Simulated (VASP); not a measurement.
# SrMn2As2: the relaxed cell at several levels, part 2 of 7

Aim: relax SrMn2As2 with several functionals and dispersion schemes, and compare the cells. The start is a computed cell from the Materials Project.

VASP 6.6.1, plane waves and PAW; the level of theory is named at each step.

Still holding for the runs below: The k-mesh is coarse for a metal.

So far. Step 2 (Magnetic order: ferromagnetic): The run ends ferromagnetic with a largest moment of 2.48 μB, and the mesh shows no gap.

### Step 3. Magnetic order: antiferromagnetic within the cell

This step: LDA, spin-polarised from an antiferromagnetic start; plane waves and PAW (Sr_sv, Mn_pv, As) (VASP 6.6.1).

Next, a pattern with opposite moments.

Input file INCAR:

```
SYSTEM = SrMn2As2
PREC = Accurate
ENCUT = 400
EDIFF = 1E-06
NELM = 100
ISMEAR = -1
SIGMA = 0.05
LREAL = .FALSE.
ALGO = Normal
GGA = CA
NBANDS = 31
ISPIN = 2
MAGMOM = 0 4 -4 0 0
LASPH = .TRUE.
LMAXMIX = 4
LORBIT = 11
LWAVE = .FALSE.
LCHARG = .FALSE.
KPAR = 8
ISIF = 2
```

Input file POSCAR:

```
SrMn2As2
1.0
    4.0763099881      0.0000000000      0.0000000000
   -2.0381549941      3.5301880034      0.0000000000
    0.0000000000      0.0000000000      7.3514670000
Sr Mn As
1 2 2
Direct
    0.0000000000      0.0000000000      0.0000000000
    0.6666666700      0.3333333300      0.3876830000
    0.3333333300      0.6666666700      0.6123170000
    0.6666666700      0.3333333300      0.7179570000
    0.3333333300      0.6666666700      0.2820430000
```

Input file KPOINTS:

```
Automatic mesh
0
Gamma
6 6 3
0 0 0
```

PAW data sets: Sr_sv, Mn_pv and As (PBE family, release 64).

On the command line:

```sh
$ mpirun -np 8 vasp_std
```

Output:

```text
[banner, memory and clock lines left out]
running    8 mpi-ranks, on    1 nodes
 distrk:  each k-point on    1 cores,    8 groups
 distr:  one band on    1 cores,    1 groups

 POSCAR found type information on POSCAR SrMnAs
 POSCAR found :  3 types and       5 ions
 [... a notice as in an earlier step ...]

 [... a notice as in an earlier step ...]

 LDA part: xc-table for (Slater(with rela. corr.)+CA(PZ))
 , standard interpolation
 POSCAR, INCAR and KPOINTS ok, starting setup
 FFT: planning ... GRIDC
 FFT: planning ... GRID_SOFT
 FFT: planning ... GRID
 WAVECAR not read
 entering main loop
       N       E                     dE             d eps       ncg     rms          rms(c)
DAV:   1     0.384586711875E+03    0.38459E+03   -0.21496E+04  2332   0.127E+03
DAV:   2    -0.113385125205E+02   -0.39593E+03   -0.37926E+03  2210   0.373E+02
DAV:   3    -0.377511002995E+02   -0.26413E+02   -0.25548E+02  2599   0.988E+01
DAV:   4    -0.387552905644E+02   -0.10042E+01   -0.99855E+00  3327   0.165E+01
DAV:   5    -0.387822252824E+02   -0.26935E-01   -0.26922E-01  2714   0.230E+00    0.301E+01
DAV:   6    -0.428624462297E+02   -0.40802E+01   -0.75370E+01  2832   0.663E+01    0.351E+01
DAV:   7    -0.350571342153E+02    0.78053E+01   -0.57817E+01  2605   0.614E+01    0.139E+01
DAV:   8    -0.350808299103E+02   -0.23696E-01   -0.43140E+00  2537   0.104E+01    0.886E+00
DAV:   9    -0.348589817563E+02    0.22185E+00   -0.97532E-01  2780   0.725E+00    0.364E+00
DAV:  10    -0.348738385540E+02   -0.14857E-01   -0.26796E-01  3126   0.325E+00    0.103E+00
DAV:  11    -0.348784316987E+02   -0.45931E-02   -0.24441E-02  2595   0.104E+00    0.429E-01
DAV:  12    -0.348790519863E+02   -0.62029E-03   -0.47936E-03  2913   0.398E-01    0.245E-01
DAV:  13    -0.348790533549E+02   -0.13687E-05   -0.11607E-03  2784   0.285E-01    0.122E-01
DAV:  14    -0.348790295482E+02    0.23807E-04   -0.83406E-04  3089   0.204E-01    0.603E-02
DAV:  15    -0.348790316298E+02   -0.20816E-05   -0.76215E-05  2487   0.593E-02    0.312E-02
DAV:  16    -0.348790292431E+02    0.23867E-05   -0.21344E-05  2992   0.375E-02    0.150E-02
DAV:  17    -0.348790295197E+02   -0.27655E-06   -0.16041E-05  2647   0.276E-02    0.754E-03
DAV:  18    -0.348790296049E+02   -0.85221E-07   -0.18811E-06  1754   0.120E-02
   1 F= -.34879030E+02 E0= -.34865187E+02  d E =-.276852E-01  mag=    -0.0000
```

Wall time 18 s (8 MPI ranks of AMD EPYC 7R43, shared host); peak memory 1.7 GiB.

Parts of OUTCAR (step 3):

```text
The static configuration has the point symmetry D_3d.

 Found     17 irreducible k-points:

   k-points           NKPTS =     17   k-points in BZ     NKDIM =     17   number of bands    NBANDS=     31

   NELECT =      46.0000    total number of electrons

 E-fermi :   4.7689

 spin component 1
 k-point     1 :       0.0000    0.0000    0.0000
  band No.  band energies     occupation
    ...
     17       1.9449      1.00000
     18       1.9449      1.00000
     19       3.1019      1.00000
     20       3.1019      1.00000
     21       4.2777      0.99995
     22       5.0507      0.00355
     23       5.0507      0.00355
     24       5.9549      0.00000
     25       5.9549      0.00000
     26       6.0301      0.00000
    ...

 k-point     2 :       0.1667    0.0000    0.0000
  band No.  band energies     occupation
    ...
     19       2.8757      1.00000
     20       3.0703      1.00000
     21       4.1717      0.99999
     22       4.4301      0.99886
     23       4.7606      0.54095
     24       5.1225      0.00085
     25       5.8790      0.00000
     26       6.2413      0.00000
     27       6.6787      0.00000
     28       7.0757      0.00000
    ...

 k-point     3 :       0.3333    0.0000    0.0000
  band No.  band energies     occupation
    ...
     20       3.0197      1.00000
     21       3.3911      1.00000
     22       3.9355      1.00000
     23       4.1336      1.00000
     24       4.6845      0.84374
     25       5.6738      0.00000
     26       5.7085      0.00000
     27       5.9905      0.00000
     28       6.6355      0.00000
     29       7.6572      0.00000
    ...

 k-point     4 :       0.5000    0.0000    0.0000
  band No.  band energies     occupation
    ...
     20       2.9636      1.00000
     21       3.0078      1.00000
     22       3.6174      1.00000
     23       3.7874      1.00000
     24       4.6408      0.92830
     25       5.4033      0.00000
     26       5.5614      0.00000
     27       5.6207      0.00000
     28       6.5258      0.00000
     29       7.6894      0.00000
    ...

  Total       -2.3047518     -2.3047518     -5.1261433      0.0000000     -0.0000000      0.0000000
  in kB      -34.9056469    -34.9056469    -77.6358428      0.0000000     -0.0000000      0.0000000
  external PRESSURE =     -49.1490455 kB  Pullay stress =       0.0000000 kB

 POSITION                                       TOTAL-FORCE (eV/Angst)
 -----------------------------------------------------------------------------------
      0.00000      0.00000      0.00000        -0.000000      0.000000      0.000000
      2.03816      1.17673      2.85004         0.000000      0.000000      0.493568
     -0.00000      2.35346      4.50143        -0.000000      0.000000     -0.493568
      2.03816      1.17673      5.27804        -0.000000      0.000000     -0.445805
     -0.00000      2.35346      2.07343        -0.000000      0.000000      0.445805
 -----------------------------------------------------------------------------------
    total drift:                                0.000000      0.000000      0.000000

  FREE ENERGIE OF THE ION-ELECTRON SYSTEM (eV)
  ---------------------------------------------------
  free  energy   TOTEN  =       -34.8790296049 eV

  energy  without entropy=      -34.8513444519  energy(sigma->0) =      -34.86518703

 total charge
# of ion       s       p       d       tot
------------------------------------------
    1        2.013   5.718   0.254   7.984
    2        0.295   6.258   5.080  11.633
    3        0.295   6.258   5.080  11.633
    4        1.211   1.629   0.042   2.882
    5        1.211   1.629   0.042   2.882
--------------------------------------------------
tot          5.026  21.492  10.497  37.015

 magnetization (x)
# of ion       s       p       d       tot
------------------------------------------
    1        0.000   0.000   0.000   0.000
    2        0.032   0.042   3.075   3.149
    3       -0.032  -0.042  -3.075  -3.149
    4       -0.001   0.024  -0.009   0.014
    5        0.001  -0.024   0.009  -0.014
--------------------------------------------------
tot          0.000   0.000  -0.000  -0.000

[... 7 parts as in an earlier step ...]

[... 4 further parts left out ...]
```

At this level the cell is under a tension of 4.9 GPa, so at these settings it is away from equilibrium.

This step gave:

```yaml
bands: 31
free_energy_toten: -34.88 eV
energy_at_zero_smearing: -34.87 eV
fermi_energy: 4.769 eV
pressure: -4.915 GPa
```

Spin moment in the PAW sphere by atom:

```csv
atom,spin moment in the PAW sphere (μB)
Sr1,0.00
Mn2,3.15
Mn3,-3.15
As4,0.01
As5,-0.01
```

Force by atom:

```csv
atom,x (eV/Å),y (eV/Å),z (eV/Å),size
Sr1,0.000,0.000,0.000,0.000
Mn2,0.000,0.000,0.494,0.494
Mn3,0.000,0.000,-0.494,0.494
As4,0.000,0.000,-0.446,0.446
As5,0.000,0.000,0.446,0.446
```

The energy lies -68.5 meV an atom from the first pattern. The run ends antiferromagnetic with a largest moment of 3.15 μB, and the mesh shows no gap.

### Step 4. Magnetic order: antiferromagnetic, q = (0, 0, 1/2)

System of this step: SrMn2As2. Symmetry: P-3m1, No. 164, trigonal system. The conventional cell has a = 4.076 Å, b = 4.076 Å, c = 7.351 Å, α = 90.00°, β = 90.00°, γ = 120.00°. Sr has 6 As at 3.14 Å nearest. Nearest to Mn lie 4 As at 2.43 to 2.48 Å. Nearest to As lie 4 Mn at 2.43 to 2.48 Å and 3 Sr at 3.14 Å. Farther neighbours are not listed.

Next, a pattern with opposite moments, which needs a doubled cell; q is given in the reciprocal vectors of the primitive cell.

Changes to INCAR since step 3:

```diff
@@ -10,5 +10,5 @@
 GGA = CA
-NBANDS = 31
+NBANDS = 62
 ISPIN = 2
-MAGMOM = 0 4 -4 0 0
+MAGMOM = 0 0 4 -4 4 -4 0 0 0 0
 LASPH = .TRUE.
```

Input file POSCAR:

```
SrMn2As2
1.0
    4.0763099881      0.0000000000      0.0000000000
   -2.0381549941      3.5301880034      0.0000000000
    0.0000000000      0.0000000000     14.7029340000
Sr Mn As
2 4 4
Direct
    0.0000000000      0.0000000000      0.0000000000
    0.0000000000      0.0000000000      0.5000000000
    0.6666666700      0.3333333300      0.1938415000
    0.6666666700      0.3333333300      0.6938415000
    0.3333333300      0.6666666700      0.3061585000
    0.3333333300      0.6666666700      0.8061585000
    0.6666666700      0.3333333300      0.3589785000
    0.6666666700      0.3333333300      0.8589785000
    0.3333333300      0.6666666700      0.1410215000
    0.3333333300      0.6666666700      0.6410215000
```

Input file KPOINTS:

```
Automatic mesh
0
Gamma
6 6 2
0 0 0
```

On the command line:

```sh
$ mpirun -np 8 vasp_std
```

Output:

```text
[banner, memory and clock lines left out]
running    8 mpi-ranks, on    1 nodes
 distrk:  each k-point on    1 cores,    8 groups
 distr:  one band on    1 cores,    1 groups

 POSCAR found type information on POSCAR SrMnAs
 POSCAR found :  3 types and      10 ions
 [... a notice as in an earlier step ...]

 [... a notice as in an earlier step ...]

 LDA part: xc-table for (Slater(with rela. corr.)+CA(PZ))
 , standard interpolation
 POSCAR, INCAR and KPOINTS ok, starting setup
 FFT: planning ... GRIDC
 FFT: planning ... GRID_SOFT
 FFT: planning ... GRID
 WAVECAR not read
 entering main loop
       N       E                     dE             d eps       ncg     rms          rms(c)
DAV:   1     0.845691839422E+03    0.84569E+03   -0.41751E+04  3928   0.126E+03
DAV:   2     0.262937299455E+01   -0.84306E+03   -0.80794E+03  3608   0.385E+02
DAV:   3    -0.729825860374E+02   -0.75612E+02   -0.72964E+02  4784   0.116E+02
DAV:   4    -0.761471813692E+02   -0.31646E+01   -0.31248E+01  4592   0.199E+01
DAV:   5    -0.763082603094E+02   -0.16108E+00   -0.16077E+00  5560   0.415E+00    0.439E+01
DAV:   6    -0.869454025768E+02   -0.10637E+02   -0.15726E+02  4312   0.670E+01    0.521E+01
DAV:   7    -0.697345649793E+02    0.17211E+02   -0.15470E+02  4232   0.685E+01    0.230E+01
DAV:   8    -0.692436695236E+02    0.49090E+00   -0.13078E+01  4088   0.114E+01    0.142E+01
DAV:   9    -0.690025276950E+02    0.24114E+00   -0.16931E+00  4308   0.564E+00    0.822E+00
DAV:  10    -0.691430206849E+02   -0.14049E+00   -0.18118E+00  4570   0.599E+00    0.219E+00
DAV:  11    -0.691473788628E+02   -0.43582E-02   -0.15147E-01  4184   0.137E+00    0.696E-01
DAV:  12    -0.691447433241E+02    0.26355E-02   -0.51539E-02  4348   0.875E-01    0.374E-01
DAV:  13    -0.691443235702E+02    0.41975E-03   -0.48342E-03  4584   0.289E-01    0.249E-01
DAV:  14    -0.691444009877E+02   -0.77417E-04   -0.14327E-03  4392   0.164E-01    0.102E-01
DAV:  15    -0.691443980775E+02    0.29102E-05   -0.26329E-04  4706   0.694E-02    0.495E-02
DAV:  16    -0.691444011761E+02   -0.30986E-05   -0.46407E-05  3924   0.288E-02    0.200E-02
DAV:  17    -0.691444081061E+02   -0.69300E-05   -0.14122E-05  4058   0.156E-02    0.216E-02
DAV:  18    -0.691444078737E+02    0.23237E-06   -0.26443E-06  2772   0.687E-03
   1 F= -.69144408E+02 E0= -.69110926E+02  d E =-.669636E-01  mag=    -0.0000
```

It took 56 s on 8 MPI ranks; peak memory 2.8 GiB; 7.3 min of CPU time.

Parts of OUTCAR (step 4):

```text
  LATTYP: Found a hexagonal cell.
 ALAT       =     4.0763099881
 C/A-ratio  =     3.6069224477

The static configuration has the point symmetry D_3d.

 Found     14 irreducible k-points:

   k-points           NKPTS =     14   k-points in BZ     NKDIM =     14   number of bands    NBANDS=     62

   dimension x,y,z NGX =    28 NGY =   28 NGZ =   96
   dimension x,y,z NGXF=    56 NGYF=   56 NGZF=  192

   ENCUT  =  400.0 eV  29.40 Ry    5.42 a.u.   6.65  6.65 23.98*2*pi/ulx,y,z

   NELECT =      92.0000    total number of electrons

 E-fermi :   4.5491

 spin component 1
 k-point     1 :       0.0000    0.0000    0.0000
  band No.  band energies     occupation
    ...
     39       3.2598      1.00000
     40       3.6134      1.00000
     41       3.6134      1.00000
     42       4.4115      0.93998
     43       4.4115      0.93998
     44       5.0763      0.00003
     45       5.3378      0.00000
     46       5.5073      0.00000
     47       5.5073      0.00000
     48       5.7251      0.00000
    ...

 k-point     2 :       0.1667   -0.0000    0.0000
  band No.  band energies     occupation
    ...
     39       3.1722      1.00000
     40       3.5214      1.00000
     41       3.5439      1.00000
     42       4.2646      0.99663
     43       4.3126      0.99124
     44       4.6848      0.06211
     45       4.9603      0.00027
     46       5.1018      0.00002
     47       5.2794      0.00000
     48       5.2897      0.00000
    ...

 k-point     3 :       0.3333   -0.0000    0.0000
  band No.  band energies     occupation
    ...
     42       3.8277      1.00000
     43       4.1026      0.99987
     44       4.1787      0.99939
     45       4.1862      0.99930
     46       4.3929      0.95784
     47       4.6645      0.09047
     48       4.7626      0.01378
     49       5.2143      0.00000
     50       5.3145      0.00000
     51       5.7946      0.00000
    ...

 k-point     4 :       0.5000    0.0000    0.0000
  band No.  band energies     occupation
    ...
     43       3.6718      1.00000
     44       3.8361      1.00000
     45       3.9731      0.99999
     46       4.1804      0.99937
     47       4.3908      0.95954
     48       4.7568      0.01546
     49       4.8633      0.00186
     50       5.3739      0.00000
     51       5.5307      0.00000
     52       5.6294      0.00000
    ...

  Total      -11.0651901    -11.0651901    -11.9545459      0.0000000      0.0000000     -0.0000000
  in kB      -83.7915867    -83.7915867    -90.5262690      0.0000000      0.0000000     -0.0000000
  external PRESSURE =     -86.0364808 kB  Pullay stress =       0.0000000 kB

  energy-cutoff  :      400.00
  volume of cell :      211.58
      direct lattice vectors                 reciprocal lattice vectors
     4.076309988  0.000000000  0.000000000     0.245319910  0.141635516  0.000000000
    -2.038154994  3.530188003  0.000000000     0.000000000  0.283271032  0.000000000
     0.000000000  0.000000000 14.702934000     0.000000000  0.000000000  0.068013636

 POSITION                                       TOTAL-FORCE (eV/Angst)
 -----------------------------------------------------------------------------------
      0.00000      0.00000      0.00000         0.000000     -0.000000      0.000000
      0.00000      0.00000      7.35147         0.000000     -0.000000      0.000000
      2.03816      1.17673      2.85004        -0.000000      0.000000      0.223786
      2.03816      1.17673     10.20151        -0.000000     -0.000000      0.223786
     -0.00000      2.35346      4.50143         0.000000      0.000000     -0.223786
     -0.00000      2.35346     11.85290         0.000000      0.000000     -0.223786
      2.03816      1.17673      5.27804         0.000000     -0.000000     -0.641813
      2.03816      1.17673     12.62950         0.000000     -0.000000     -0.641813
     -0.00000      2.35346      2.07343        -0.000000      0.000000      0.641813
     -0.00000      2.35346      9.42490         0.000000      0.000000      0.641813
 -----------------------------------------------------------------------------------
    total drift:                                0.000000      0.000000      0.000000

  FREE ENERGIE OF THE ION-ELECTRON SYSTEM (eV)
  ---------------------------------------------------
  free  energy   TOTEN  =       -69.1444078737 eV

  energy  without entropy=      -69.0774442327  energy(sigma->0) =      -69.11092605

 total charge
# of ion       s       p       d       tot
------------------------------------------
    1        2.011   5.719   0.259   7.989
    2        2.011   5.719   0.259   7.989
    3        0.290   6.243   5.122  11.655
    4        0.290   6.243   5.122  11.655
    5        0.290   6.243   5.122  11.655
    6        0.290   6.243   5.122  11.655
    7        1.212   1.594   0.049   2.855
    8        1.212   1.594   0.049   2.855
    9        1.212   1.594   0.049   2.855
   10        1.212   1.594   0.049   2.855
--------------------------------------------------
tot         10.029  42.786  21.201  74.017

 magnetization (x)
# of ion       s       p       d       tot
------------------------------------------
    1        0.000   0.000   0.000   0.000
    2        0.000   0.000   0.000   0.000
    3        0.020   0.020   2.490   2.530
    4       -0.020  -0.020  -2.490  -2.530
    5        0.020   0.020   2.490   2.530
    6       -0.020  -0.020  -2.490  -2.530
    7       -0.002  -0.092   0.010  -0.083
    8        0.002   0.092  -0.010   0.083
    9       -0.002  -0.092   0.010  -0.083
   10        0.002   0.092  -0.010   0.083
--------------------------------------------------
tot          0.000   0.000   0.000   0.000

[... 1 part as in an earlier step ...]

[... 6 further parts left out ...]
```

At this level the cell is under a tension of 8.6 GPa, so at these settings it is away from equilibrium.

This step gave:

```yaml
electrons: 92
bands: 62
irreducible_k_points: 14
free_energy_toten: -69.1444 eV
energy_at_zero_smearing: -69.1109 eV
fermi_energy: 4.549 eV
pressure: -8.604 GPa
```

Spin moment in the PAW sphere by atom:

```csv
atom,spin moment in the PAW sphere (μB)
Sr1,0.00
Sr2,0.00
Mn3,2.53
Mn4,-2.53
Mn5,2.53
Mn6,-2.53
As7,-0.08
As8,0.08
As9,-0.08
As10,0.08
```

Force by atom:

```csv
atom,x (eV/Å),y (eV/Å),z (eV/Å),size
Sr1,0.000,0.000,0.000,0.000
Sr2,0.000,0.000,0.000,0.000
Mn3,0.000,0.000,0.224,0.224
Mn4,0.000,0.000,0.224,0.224
Mn5,0.000,0.000,-0.224,0.224
Mn6,0.000,0.000,-0.224,0.224
As7,0.000,0.000,-0.642,0.642
As8,0.000,0.000,-0.642,0.642
As9,0.000,0.000,0.642,0.642
As10,0.000,0.000,0.642,0.642
```

The energy lies -6.5 meV an atom from the first pattern. The run ends antiferromagnetic with a largest moment of 2.53 μB, and the mesh shows no gap.

(Part 2 of 7 ends here.)

[Lines on the potential files, build, host, timing and source positions are cut from VASP's logs without a mark.]

[Logs are printed without paths, hosts, clocks, repeated set-up lines and the standing remarks that a program may print on its own settings, such as how far it seeks lower states.]

[Hosts, paths, dates, database ids (printed as entryN), source tags and the programs' standing remarks are cut or masked in the printed files.]

[A measured line is paired with the nearest computed mode of its activity, which favours agreement.]

[In band tables of VASP the shares of atoms and orbitals are scaled to a sum of 1 inside the atoms' spheres.]
